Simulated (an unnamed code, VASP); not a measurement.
# Cross-check of As2S3 (Orpiment) between VASP and the unnamed code

One calculation is typed for both programs; each brings its own data sets. How far apart do they land? The cell is taken from a series of runs on this material, whose earlier steps may have relaxed, scaled, displaced or heated it; both programs get it as it stands.

Main program and level: unnamed code; plane waves, with VASP 6.6.1 beside it; PBEsol.

## 1. The starting structure

The structure is monoclinic, space group P2_1/c (No. 14). Conventional cell: a = 4.057 Å, b = 9.508 Å, c = 12.154 Å, α = 90.00°, β = 108.99°, γ = 90.00°. Nearest to As lie 3 S at 2.29 to 2.32 Å. Nearest to As lie 3 S at 2.26 to 2.32 Å. Nearest to S lie 2 As at 2.26 to 2.29 Å. S has 2 As at 2.29 to 2.32 Å nearest. Nearest to S lie 2 As at 2.32 Å. Farther neighbours and most contacts between anions are not listed.

## 2. VASP: relaxation of cell and atoms, PBEsol

The relaxed volume is the usual yardstick between codes: in a stiff, nearly cubic crystal its relative difference is about their pressure difference at one cell divided by the bulk modulus.

Lines of VASP's logs that name or quote its potential files are left out.

Input file INCAR:

```
SYSTEM = As2S3
PREC = Accurate
ENCUT = 500
EDIFF = 1E-07
NELM = 120
ISMEAR = 0
SIGMA = 0.01
LREAL = .FALSE.
ALGO = Normal
GGA = PS
NBANDS = 76
LORBIT = 11
LWAVE = .FALSE.
LCHARG = .FALSE.
ISIF = 3
IBRION = 2
NSW = 80
EDIFFG = -0.005
LASPH = .TRUE.
GGA_COMPAT = .FALSE.
NELMIN = 4
EFERMI = MIDGAP
KPAR = 4
```

Input file POSCAR:

```
As2S3
1.0
    4.0567034435      0.0000000000     -0.0051477381
    0.0000000000      9.5075654404      0.0000000000
   -3.9407740750      0.0000000000     11.4968691409
As S
8 12
Direct
    0.3926031664      0.1913670460      0.2622922350
    0.6073968336      0.6913670460      0.2377077650
    0.6073968336      0.8086329540      0.7377077650
    0.3926031664      0.3086329540      0.7622922350
    0.1183407906      0.3239470769      0.4865169362
    0.8816592094      0.8239470769      0.0134830638
    0.8816592094      0.6760529231      0.5134830638
    0.1183407906      0.1760529231      0.9865169362
    0.8997378753      0.1191592255      0.3991817890
    0.1002621247      0.6191592255      0.1008182110
    0.1002621247      0.8808407745      0.6008182110
    0.8997378753      0.3808407745      0.8991817890
    0.3452389146      0.4029154341      0.3454251011
    0.6547610854      0.9029154341      0.1545748989
    0.6547610854      0.5970845659      0.6545748989
    0.3452389146      0.0970845659      0.8454251011
    0.5761129975      0.2942749770      0.1195756558
    0.4238870025      0.7942749770      0.3804243442
    0.4238870025      0.7057250230      0.8804243442
    0.5761129975      0.2057250230      0.6195756558
```

Input file KPOINTS:

```
Automatic mesh
0
Gamma
6 4 2
0 0 0
```

Potentials, in the order of the species: As and S (PBE family, release 64).

The run is started by

```bash
$ mpirun -np 4 vasp_std
```

Numbers of over 12 decimals in the logs are rounded to 6 here.

Log:

```text
[banner, memory and clock lines left out]
running    4 mpi-ranks, on    1 nodes
 distrk:  each k-point on    1 cores,    4 groups
 distr:  one band on    1 cores,    1 groups

 POSCAR found type information on POSCAR AsS
 POSCAR found :  2 types and      20 ions
|                                                                             |
|               ----> ADVICE to this user running VASP <----                  |
|                                                                             |
|     You have a (more or less) 'large supercell' and for larger cells it     |
|     might be more efficient to use real-space projection operators.         |
|     Therefore, try LREAL= Auto in the INCAR file.                           |
|     Mind: For very accurate calculation, you might also keep the            |
|     reciprocal projection scheme (i.e. LREAL=.FALSE.).                      |
|                                                                             |

|                                                                             |
|               ----> ADVICE to this user running VASP <----                  |
|                                                                             |
|     You enforced a specific xc type in the INCAR file but a different       |
|     [... a line on the potential file left out ...]
|     I HOPE YOU KNOW WHAT YOU ARE DOING!                                     |
|                                                                             |

 LDA part: xc-table for (Slater+PW92), standard interpolation
 POSCAR, INCAR and KPOINTS ok, starting setup
 FFT: planning ... GRIDC
 FFT: planning ... GRID_SOFT
 FFT: planning ... GRID
 WAVECAR not read
 entering main loop
       N       E                     dE             d eps       ncg     rms          rms(c)
DAV:   1     0.569998997151E+03    0.57000E+03   -0.45477E+04  3648   0.122E+03
DAV:   2    -0.412739207463E+02   -0.61127E+03   -0.58097E+03  4608   0.213E+02
DAV:   3    -0.965221189358E+02   -0.55248E+02   -0.54110E+02  4304   0.662E+01
DAV:   4    -0.981931351819E+02   -0.16710E+01   -0.16562E+01  4896   0.121E+01
DAV:   5    -0.982316941191E+02   -0.38559E-01   -0.38479E-01  4464   0.198E+00    0.255E+01
DAV:   6    -0.961917264576E+02    0.20400E+01   -0.34882E+00  4240   0.571E+00    0.176E+01
DAV:   7    -0.961039302098E+02    0.87796E-01   -0.18734E+00  4328   0.344E+00    0.194E+00
DAV:   8    -0.960688363414E+02    0.35094E-01   -0.13549E-01  4440   0.121E+00    0.122E+00
DAV:   9    -0.960683128269E+02    0.52351E-03   -0.31964E-02  4360   0.505E-01    0.310E-01
DAV:  10    -0.960677705092E+02    0.54232E-03   -0.24398E-03  4600   0.171E-01    0.145E-01
DAV:  11    -0.960677726896E+02   -0.21804E-05   -0.65511E-04  4416   0.834E-02    0.559E-02
DAV:  12    -0.960677735243E+02   -0.83471E-06   -0.67624E-05  4464   0.268E-02    0.427E-02
DAV:  13    -0.960677750604E+02   -0.15361E-05   -0.13094E-05  4872   0.112E-02    0.236E-02
DAV:  14    -0.960677761018E+02   -0.10414E-05   -0.31239E-06  4480   0.601E-03    0.729E-03
DAV:  15    -0.960677767475E+02   -0.64567E-06   -0.70178E-07  4248   0.246E-03    0.378E-03
DAV:  16    -0.960677770792E+02   -0.33170E-06   -0.13499E-07  2576   0.118E-03    0.166E-03
DAV:  17    -0.960677774407E+02   -0.36154E-06   -0.13119E-07  2520   0.985E-04    0.607E-04
DAV:  18    -0.960677774226E+02    0.18109E-07   -0.21056E-08  2472   0.498E-04
   1 F= -.96067777E+02 E0= -.96067777E+02  d E =-.960678E+02
[...]
2 F= -.96067742E+02 E0= -.96067742E+02  d E =0.349985E-04
[...]
3 F= -.96068478E+02 E0= -.96068478E+02  d E =-.700610E-03
[...]
4 F= -.96068478E+02 E0= -.96068478E+02  d E =-.700480E-03
[...]
5 F= -.96068530E+02 E0= -.96068530E+02  d E =-.520062E-04
[...]
6 F= -.96068560E+02 E0= -.96068560E+02  d E =-.825530E-04
[...]
7 F= -.96068598E+02 E0= -.96068598E+02  d E =-.380315E-04
 trial-energy change:   -0.000038  1 .order   -0.000039   -0.000048   -0.000031
 step:   2.0640(harm=  2.0640)  dis= 0.00090  next Energy=   -96.068627 (dE=-0.664E-04)
 bond charge predicted
       N       E                     dE             d eps       ncg     rms          rms(c)
DAV:   1    -0.960687550597E+02   -0.15662E-03   -0.94999E-03  3664   0.259E-01    0.841E-02
DAV:   2    -0.960686641921E+02    0.90868E-04   -0.61022E-04  4420   0.728E-02    0.400E-02
DAV:   3    -0.960686331515E+02    0.31041E-04   -0.46716E-05  4304   0.191E-02    0.233E-02
DAV:   4    -0.960686232014E+02    0.99501E-05   -0.19108E-05  4216   0.118E-02    0.878E-03
DAV:   5    -0.960686236615E+02   -0.46015E-06   -0.35411E-06  4548   0.514E-03    0.504E-03
DAV:   6    -0.960686239058E+02   -0.24422E-06   -0.16697E-07  2784   0.132E-03    0.294E-03
DAV:   7    -0.960686242760E+02   -0.37028E-06   -0.72409E-08  2356   0.946E-04    0.594E-04
DAV:   8    -0.960686243586E+02   -0.82578E-07   -0.20486E-08  2264   0.510E-04
   8 F= -.96068624E+02 E0= -.96068624E+02  d E =-.639028E-04
 curvature:  -1.93 expect dE=-0.663E-04 dE for cont linesearch -0.195E-08
 trial: gam= 0.55212 g(F)=  0.114E-04 g(S)=  0.231E-04 ort =-0.348E-06 (trialstep = 0.101E+01)
 search vector abs. value=  0.707E-04
 reached required accuracy - stopping structural energy minimisation
```

(Continued in part 2 of 2.)

[Lines on the potential files, build, host, timing and source positions are cut from VASP's logs without a mark.]

[Logs are printed without paths, hosts, clocks, repeated set-up lines and the standing remarks that a program may print on its own settings, such as how far it seeks lower states.]

[Hosts, paths, dates, database ids (printed as entryN), source tags and the programs' standing remarks are cut or masked in the printed files.]

[VASP runs that did not converge can be left out without a line of their own.]
